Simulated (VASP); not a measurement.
# A VASP study of Mg3Sb2 (PBE): structure first, properties next, part 3 of 5

Aim: relax Mg3Sb2 with PBE, compute its properties on that cell and hold them against experiment. The start is a cell from a database of measured crystal structures.

VASP 6.6.1; PBE; plane waves and PAW (Mg, Sb).

So far, gap on the k-mesh (eV): 0.199 in steps 2, 3 and 4.

The database entry behind the starting cell differs from later determinations by our own check (about 0.5 % long), so it need not match the best structure at ambient conditions.

## Step 6: Density of states (PBE)

Here the states are counted by energy and projected on the atoms. The mesh is finer than in the run before.

Input file INCAR:

```
SYSTEM = Mg3Sb2
PREC = Accurate
ENCUT = 400
EDIFF = 1E-06
NELM = 100
ISMEAR = -5
SIGMA = 0.2
LREAL = .FALSE.
ALGO = Normal
GGA = PE
NBANDS = 23
LORBIT = 11
LWAVE = .FALSE.
LCHARG = .FALSE.
KPAR = 4
NEDOS = 2001
```

Input file POSCAR:

```
Mg3Sb2
1.0
    4.5956813951      0.0000000000      0.0000000000
   -2.2978406976      3.9799768358      0.0000000000
    0.0000000000      0.0000000000      7.2745465462
Mg Sb
3 2
Direct
    0.3333333333      0.6666666667      0.6322484047
    0.6666666667      0.3333333333      0.3677515953
    0.0000000000      0.0000000000      0.0000000000
    0.3333333333      0.6666666667      0.2255590137
    0.6666666667      0.3333333333      0.7744409863
```

Input file KPOINTS:

```
Automatic mesh
0
Gamma
8 8 5
0 0 0
```

Potentials, in the order of the species: Mg and Sb (PBE family, release 64).

Launch:

```sh
> mpirun -np 4 vasp_std
```

Log:

```text
[... set-up lines as in an earlier step ...]
 entering main loop
       N       E                     dE             d eps       ncg     rms          rms(c)
DAV:   1     0.307768236065E+02    0.30777E+02   -0.41300E+03  1840   0.422E+02
DAV:   2    -0.126647345382E+02   -0.43442E+02   -0.39780E+02  2232   0.798E+01
DAV:   3    -0.152115248818E+02   -0.25468E+01   -0.25233E+01  2296   0.187E+01
DAV:   4    -0.152367712162E+02   -0.25246E-01   -0.25239E-01  2127   0.221E+00
DAV:   5    -0.152372110462E+02   -0.43983E-03   -0.43983E-03  2320   0.308E-01    0.436E+00
DAV:   6    -0.147449785730E+02    0.49223E+00   -0.33163E-01  2001   0.200E+00    0.252E+00
DAV:   7    -0.146453182600E+02    0.99660E-01   -0.28815E-01  2248   0.179E+00    0.104E+00
DAV:   8    -0.146448201327E+02    0.49813E-03   -0.20887E-02  2072   0.555E-01    0.148E-01
DAV:   9    -0.146448318426E+02   -0.11710E-04   -0.57844E-04  2232   0.116E-01    0.923E-02
DAV:  10    -0.146448738661E+02   -0.42024E-04   -0.75863E-05  2184   0.345E-02    0.329E-02
DAV:  11    -0.146448971026E+02   -0.23236E-04   -0.27539E-05  2141   0.189E-02    0.968E-03
DAV:  12    -0.146448982104E+02   -0.11078E-05   -0.26375E-06  2198   0.616E-03    0.700E-03
DAV:  13    -0.146448986715E+02   -0.46108E-06   -0.11624E-06  2092   0.351E-03
   1 F= -.14644899E+02 E0= -.14644899E+02  d E =0.000000E+00
```

Run time: 12 s. Hardware: 4 MPI ranks of Intel Xeon Platinum 8488C (Sapphire Rapids), shared host; peak memory 0.92 GiB; 45 s of CPU time.

OUTCAR, selected parts (step 6):

```text
   k-points           NKPTS =     40   k-points in BZ     NKDIM =     40   number of bands    NBANDS=     23

   NELECT =      16.0000    total number of electrons

 E-fermi :   4.3595

 k-point     1 :       0.0000    0.0000    0.0000
  band No.  band energies     occupation
    ...
      4       3.2693      2.00000
      5       3.2693      2.00000
      6       3.9605      2.00000
      7       3.9605      2.00000
      8       4.3503      2.00000
      9       5.3596      0.00000
     10       5.5316      0.00000
     11       7.3809      0.00000
     12       7.3809      0.00000
     13       8.1672      0.00000
    ...

  Total        0.0222484      0.0222484     -0.0029401     -0.0000000      0.0000000      0.0000000
  in kB        0.2679003      0.2679003     -0.0354021     -0.0000000      0.0000000      0.0000000
  external PRESSURE =       0.1667995 kB  Pullay stress =       0.0000000 kB

 POSITION                                       TOTAL-FORCE (eV/Angst)
 -----------------------------------------------------------------------------------
     -0.00000      2.65332      4.59932        -0.000000      0.000000     -0.006885
      2.29784      1.32666      2.67523         0.000000     -0.000000      0.006885
      0.00000      0.00000      0.00000         0.000000      0.000000     -0.000000
     -0.00000      2.65332      1.64084        -0.000000      0.000000     -0.005614
      2.29784      1.32666      5.63371         0.000000     -0.000000      0.005614
 -----------------------------------------------------------------------------------
    total drift:                               -0.000000      0.000000     -0.000000

  FREE ENERGIE OF THE ION-ELECTRON SYSTEM (eV)
  ---------------------------------------------------
  free  energy   TOTEN  =       -14.6448986715 eV

  energy  without entropy=      -14.6448986715  energy(sigma->0) =      -14.64489867

[... 6 parts as in an earlier step ...]

[... 10 further parts left out ...]
```

Numbers from this step:

```yaml
electronic_steps: 13
irreducible_k_points: 40
free_energy_toten: -14.64 eV
fermi_energy: 4.359 eV
pressure: 0.01668 GPa
conduction_bottom_at_k: 0, 0.375, 0.4
gap_on_the_k_mesh: 0.1890 eV
least_direct_gap_on_the_k_mesh: 1.009 eV
```

The density of states has structure finer than the step of the table below, so its rows give means over 0.5 eV, whole bins alone (the curve runs from -12.0 to 4.26 eV). Peaks (eV: height): total -8.76: 7.60, -1.05: 5.28, 2.69: 4.47, 3.21: 4.83; Sb p -4.27: 0.729, -1.05: 1.64, 3.21: 0.354; Mg s -4.27: 0.330, 0.89: 0.266, 2.24: 0.243, 2.69: 0.255; Mg p -1.05: 0.169, 2.69: 0.23, 3.14: 0.341, 3.89: 0.236; Sb s -8.76: 4.23.

States under -12.0 eV and over 4.3 eV are left out. Table of density of states by energy, zero at the valence-band top; means over each step; values in states/eV/cell:

```
energy (eV)   total     Sb p     Mg s     Mg p     Sb s
      -10.5  4.1e-4        0   1.2e-5        0   1.8e-4
      -10.0   0.717  0.00124   0.0233  0.00209    0.315
       -9.5    1.85  0.00517   0.0402   0.0117    0.881
       -9.0    4.87   0.0101   0.0441   0.0437     2.58
       -8.5   0.543   8.4e-4  0.00142  0.00525    0.302
       -8.0       0        0        0        0        0
       -7.5       0        0        0        0        0
       -7.0       0        0        0        0        0
       -6.5       0        0        0        0        0
       -6.0       0        0        0        0        0
       -5.5       0        0        0        0        0
       -5.0  0.0850   0.0137  0.00806   5.3e-4   7.2e-4
       -4.5    2.65    0.438    0.221   0.0328   0.0365
       -4.0    2.97    0.514    0.213   0.0484   0.0879
       -3.5    1.97    0.359    0.129   0.0372   0.0686
       -3.0    2.22    0.443    0.111   0.0589   0.0593
       -2.5    2.89    0.640   0.0926   0.0995   0.0510
       -2.0    2.98    0.743   0.0573    0.111   0.0297
       -1.5    3.67     1.00   0.0565    0.127   0.0364
       -1.0    3.50     1.09   0.0273    0.109   0.0233
       -0.5   0.953    0.333  0.00192   0.0231  0.00429
        0.0  0.0479   0.0155  0.00135   8.9e-4   5.7e-4
        0.5   0.722   0.0397    0.113   0.0181   0.0198
        1.0    1.66    0.103    0.230   0.0567   0.0408
        1.5    2.10    0.104    0.214   0.0878   0.0929
        2.0    2.69    0.152    0.165    0.116    0.140
        2.5    3.49    0.231    0.216    0.172    0.125
        3.0    3.46    0.239    0.142    0.227   0.0720
        3.5    3.47    0.281    0.139    0.224   0.0629
        4.0    3.21    0.268    0.109    0.206   0.0653
```

The gap on this mesh is 0.19 eV. In the top eV of the valence band the largest shares in the PAW spheres are Sb p 33 %. The rest lies in smaller channels or between the spheres.

## Step 7: Vibrations at Γ (PBE)

Zone-centre modes test whether the atoms sit at a minimum within this cell. IBRION = 8 takes the force constants from linear response, which needs tightly converged orbitals.

Input file INCAR:

```
SYSTEM = Mg3Sb2
PREC = Accurate
ENCUT = 400
EDIFF = 1E-08
NELM = 100
ISMEAR = 1
SIGMA = 0.2
LREAL = .FALSE.
ALGO = Normal
GGA = PE
NBANDS = 14
LORBIT = 11
LWAVE = .FALSE.
LCHARG = .FALSE.
KPAR = 4
IBRION = 8
ISIF = 2
```

POSCAR is that of step 6.

Input file KPOINTS:

```
Automatic mesh
0
Gamma
8 8 4
0 0 0
```

Launch:

```sh
> mpirun -np 4 vasp_std
```

Log:

```text
[... set-up lines as in an earlier step ...]
 entering main loop
       N       E                     dE             d eps       ncg     rms          rms(c)
DAV:   1     0.363335624362E+02    0.36334E+02   -0.43814E+03   980   0.692E+02
DAV:   2    -0.122661295259E+02   -0.48600E+02   -0.44262E+02  1240   0.110E+02
DAV:   3    -0.151984367596E+02   -0.29323E+01   -0.29035E+01  1316   0.288E+01
DAV:   4    -0.152370257077E+02   -0.38589E-01   -0.38581E-01  1142   0.394E+00
DAV:   5    -0.152377009993E+02   -0.67529E-03   -0.67528E-03  1326   0.592E-01    0.436E+00
DAV:   6    -0.147467800721E+02    0.49092E+00   -0.59283E-01  1130   0.328E+00    0.263E+00
DAV:   7    -0.146463624012E+02    0.10042E+00   -0.41555E-01  1232   0.283E+00    0.103E+00
DAV:   8    -0.146455438942E+02    0.81851E-03   -0.21584E-02  1064   0.826E-01    0.566E-02
DAV:   9    -0.146454899709E+02    0.53923E-04   -0.57571E-04  1250   0.167E-01    0.408E-02
DAV:  10    -0.146455441920E+02   -0.54221E-04   -0.80817E-05  1154   0.535E-02    0.128E-02
DAV:  11    -0.146455614519E+02   -0.17260E-04   -0.24478E-05  1052   0.266E-02    0.657E-03
DAV:  12    -0.146455622405E+02   -0.78859E-06   -0.44454E-06  1238   0.102E-02    0.219E-03
DAV:  13    -0.146455623301E+02   -0.89579E-07   -0.83658E-07  1064   0.480E-03    0.580E-04
DAV:  14    -0.146455623466E+02   -0.16538E-07   -0.23118E-08  1302   0.807E-04    0.156E-04
DAV:  15    -0.146455623676E+02   -0.20935E-07   -0.48083E-09   790   0.377E-04    0.551E-05
DAV:  16    -0.146455623722E+02   -0.46305E-08   -0.24726E-10   604   0.101E-04
   1 F= -.14645562E+02 E0= -.14646214E+02  d E =0.195445E-02
 Linear response reoptimize wavefunctions to high precision
DAV:   1    -0.146455623710E+02    0.12361E-08   -0.27065E-11   682   0.382E-05
DAV:   2    -0.146455623709E+02    0.14097E-10   -0.31373E-12   568   0.143E-05
 Linear response DOF=           6
 Linear response progress:
  Degree of freedom:   1/  6
       N       E                     dE             d eps       ncg     rms          rms(c)
RMM:   1    -0.268307546045E-02   -0.26831E-02   -0.12531E-03  8038   0.325E-01
RMM:   2    -0.224862046109E-02    0.43445E-03   -0.20008E-04  5851   0.764E-02    0.262E-02
RMM:   3    -0.222726505729E-02    0.21355E-04   -0.14528E-05  6204   0.210E-02    0.156E-02
RMM:   4    -0.221371518450E-02    0.13550E-04   -0.13972E-05  5845   0.193E-02    0.319E-03
RMM:   5    -0.220547574238E-02    0.82394E-05   -0.74248E-07  6246   0.566E-03    0.619E-04
RMM:   6    -0.220362030711E-02    0.18554E-05   -0.20362E-09  6508   0.108E-03    0.322E-04
RMM:   7    -0.220316377150E-02    0.45654E-06    0.27683E-08  6343   0.532E-04    0.424E-05
RMM:   8    -0.220315285418E-02    0.10917E-07    0.13827E-08  6728   0.815E-05    0.241E-05
RMM:   9    -0.220317981403E-02   -0.26960E-07    0.10321E-10  6293   0.591E-05    0.358E-06
RMM:  10    -0.220316996698E-02    0.98471E-08    0.91879E-10  6882   0.858E-06    0.144E-06
 first order change of Fermi-energy   0.27054E-05
 force on displaced ion       1 direction 1 :  -3.983   0.000  -0.000
 Linear response progress:
  Degree of freedom:   2/  6
       N       E                     dE             d eps       ncg     rms          rms(c)
RMM:   1    -0.399824313870E-02   -0.39982E-02   -0.47751E-04  2375   0.349E-01
RMM:   2    -0.302743720617E-02    0.97081E-03   -0.35323E-04  1547   0.954E-02    0.304E-02
RMM:   3    -0.297964206623E-02    0.47795E-04   -0.31301E-05  1635   0.252E-02    0.176E-02
RMM:   4    -0.294339007906E-02    0.36252E-04   -0.29350E-05  1616   0.216E-02    0.541E-03
RMM:   5    -0.293480630860E-02    0.85838E-05   -0.40226E-06  1653   0.874E-03    0.124E-03
RMM:   6    -0.293376419693E-02    0.10421E-05   -0.16045E-07  1642   0.166E-03    0.532E-04
RMM:   7    -0.293337701601E-02    0.38718E-06   -0.36566E-08  1659   0.816E-04    0.149E-04
RMM:   8    -0.293349917711E-02   -0.12216E-06    0.82928E-09  1676   0.236E-04    0.349E-05
RMM:   9    -0.293353297663E-02   -0.33800E-07    0.44269E-09  1718   0.595E-05    0.175E-05
RMM:  10    -0.293356097466E-02   -0.27998E-07    0.16779E-09  1638   0.437E-05    0.497E-06
RMM:  11    -0.293355823263E-02    0.27420E-08    0.56783E-10  1758   0.113E-05    0.157E-06
 first order change of Fermi-energy   0.89878E-02
 force on displaced ion       1 direction 3 :  -0.000   0.000  -3.793
 Linear response progress:
  Degree of freedom:   3/  6
       N       E                     dE             d eps       ncg     rms          rms(c)
RMM:   1    -0.249432338240E-02   -0.24943E-02   -0.21440E-03  4652   0.291E-01
RMM:   2    -0.202546344118E-02    0.46886E-03   -0.18821E-04  3425   0.714E-02    0.242E-02
RMM:   3    -0.200705415378E-02    0.18409E-04   -0.10433E-05  3573   0.184E-02    0.144E-02
RMM:   4    -0.199285643266E-02    0.14198E-04   -0.10613E-05  3457   0.173E-02    0.254E-03
RMM:   5    -0.198496443843E-02    0.78920E-05   -0.36650E-07  3671   0.398E-03    0.697E-04
RMM:   6    -0.198159660938E-02    0.33678E-05   -0.52631E-08  3715   0.120E-03    0.265E-04
RMM:   7    -0.198138039522E-02    0.21621E-06   -0.37240E-09  3793   0.356E-04    0.468E-05
RMM:   8    -0.198130937996E-02    0.71015E-07   -0.86337E-10  3895   0.684E-05    0.209E-05
RMM:   9    -0.198139809475E-02   -0.88715E-07   -0.11586E-09  3831   0.278E-05    0.234E-06
RMM:  10    -0.198139279625E-02    0.52985E-08   -0.44018E-10  3955   0.610E-06    0.892E-07
 first order change of Fermi-energy  -0.16499E-04
 force on displaced ion       3 direction 1 :  -1.177   0.000   0.000
 Linear response progress:
  Degree of freedom:   4/  6
       N       E                     dE             d eps       ncg     rms          rms(c)
RMM:   1    -0.355370844671E-02   -0.35537E-02    0.10219E-03  2452   0.321E-01
RMM:   2    -0.267364209224E-02    0.88007E-03   -0.35273E-04  1573   0.912E-02    0.331E-02
RMM:   3    -0.255379905718E-02    0.11984E-03   -0.85493E-05  1617   0.317E-02    0.183E-02
RMM:   4    -0.246770502253E-02    0.86094E-04   -0.87780E-05  1696   0.296E-02    0.658E-03
RMM:   5    -0.244396079508E-02    0.23744E-04   -0.71441E-06  1646   0.115E-02    0.165E-03
RMM:   6    -0.244029565854E-02    0.36651E-05   -0.32675E-07  1647   0.240E-03    0.801E-04
RMM:   7    -0.243954208199E-02    0.75358E-06   -0.20594E-08  1648   0.100E-03    0.217E-04
RMM:   8    -0.243986131754E-02   -0.31924E-06    0.88045E-09  1654   0.300E-04    0.476E-05
RMM:   9    -0.243996306293E-02   -0.10175E-06    0.66822E-09  1685   0.119E-04    0.264E-05
RMM:  10    -0.243996464809E-02   -0.15852E-08    0.12924E-08  1714   0.320E-05    0.734E-06
 first order change of Fermi-energy   0.17444E-04
 force on displaced ion       3 direction 3 :   0.000   0.000  -2.682
 Linear response progress:
  Degree of freedom:   5/  6
       N       E                     dE             d eps       ncg     rms          rms(c)
RMM:   1    -0.281941189619E-01   -0.28194E-01    0.62057E-02  7580   0.115E+00
RMM:   2    -0.284214545722E-01   -0.22734E-03   -0.96200E-04  5923   0.172E-01    0.569E-02
RMM:   3    -0.285932610097E-01   -0.17181E-03   -0.10621E-04  6263   0.459E-02    0.332E-02
RMM:   4    -0.289626537910E-01   -0.36939E-03   -0.96630E-05  5961   0.408E-02    0.609E-03
RMM:   5    -0.289899396064E-01   -0.27286E-04   -0.26956E-06  6406   0.936E-03    0.131E-03
RMM:   6    -0.289865082223E-01    0.34314E-05   -0.30545E-08  6619   0.141E-03    0.844E-04
RMM:   7    -0.289857725923E-01    0.73563E-06    0.12105E-09  6382   0.853E-04    0.935E-05
RMM:   8    -0.289852543604E-01    0.51823E-06    0.39151E-08  6792   0.104E-04    0.421E-05
RMM:   9    -0.289849647241E-01    0.28964E-06    0.26281E-08  6371   0.810E-05    0.101E-05
RMM:  10    -0.289850564016E-01   -0.91677E-07    0.17399E-08  6886   0.118E-05    0.406E-06
RMM:  11    -0.289850807862E-01   -0.24385E-07    0.60844E-09  6482   0.750E-06    0.631E-07
RMM:  12    -0.289850864308E-01   -0.56445E-08    0.56119E-09  5257   0.280E-06    0.394E-07
 first order change of Fermi-energy  -0.67367E-05
 force on displaced ion       4 direction 1 :  -3.951  -0.000  -0.000
 Linear response progress:
  Degree of freedom:   6/  6
       N       E                     dE             d eps       ncg     rms          rms(c)
RMM:   1    -0.356143612267E-01   -0.35614E-01    0.66902E-02  1909   0.117E+00
RMM:   2    -0.351060914847E-01    0.50827E-03   -0.10572E-03  1555   0.175E-01    0.487E-02
RMM:   3    -0.351641839487E-01   -0.58092E-04   -0.19923E-04  1600   0.516E-02    0.258E-02
RMM:   4    -0.352984505283E-01   -0.13427E-03   -0.51385E-05  1634   0.264E-02    0.997E-03
RMM:   5    -0.353633407676E-01   -0.64890E-04   -0.48466E-06  1650   0.110E-02    0.199E-03
RMM:   6    -0.353669648108E-01   -0.36240E-05   -0.13356E-07  1691   0.209E-03    0.799E-04
RMM:   7    -0.353665519441E-01    0.41287E-06   -0.16919E-08  1674   0.685E-04    0.187E-04
RMM:   8    -0.353664197650E-01    0.13218E-06   -0.33495E-09  1717   0.195E-04    0.596E-05
RMM:   9    -0.353666491777E-01   -0.22941E-06   -0.99110E-10  1689   0.114E-04    0.231E-05
RMM:  10    -0.353666461732E-01    0.30045E-08    0.22241E-10  1714   0.402E-05    0.506E-06
 first order change of Fermi-energy   0.24541E+00
 force on displaced ion       4 direction 3 :   0.000  -0.000  -4.278
 Linear response finished
```

It took 2.9 min on 4 MPI ranks; peak memory 2 GiB; 11 min of CPU time.

(Continued in part 4 of 5.)

[Lines on the potential files, build, host, timing and source positions are cut from VASP's logs without a mark.]

[Logs are printed without paths, hosts, clocks, repeated set-up lines and the standing remarks that a program may print on its own settings, such as how far it seeks lower states.]

[Hosts, paths, dates, database ids (printed as entryN), source tags and the programs' standing remarks are cut or masked in the printed files.]

[A measured line is paired with the nearest computed mode of its activity, which favours agreement.]

[In band tables of VASP the shares of atoms and orbitals are scaled to a sum of 1 inside the atoms' spheres.]
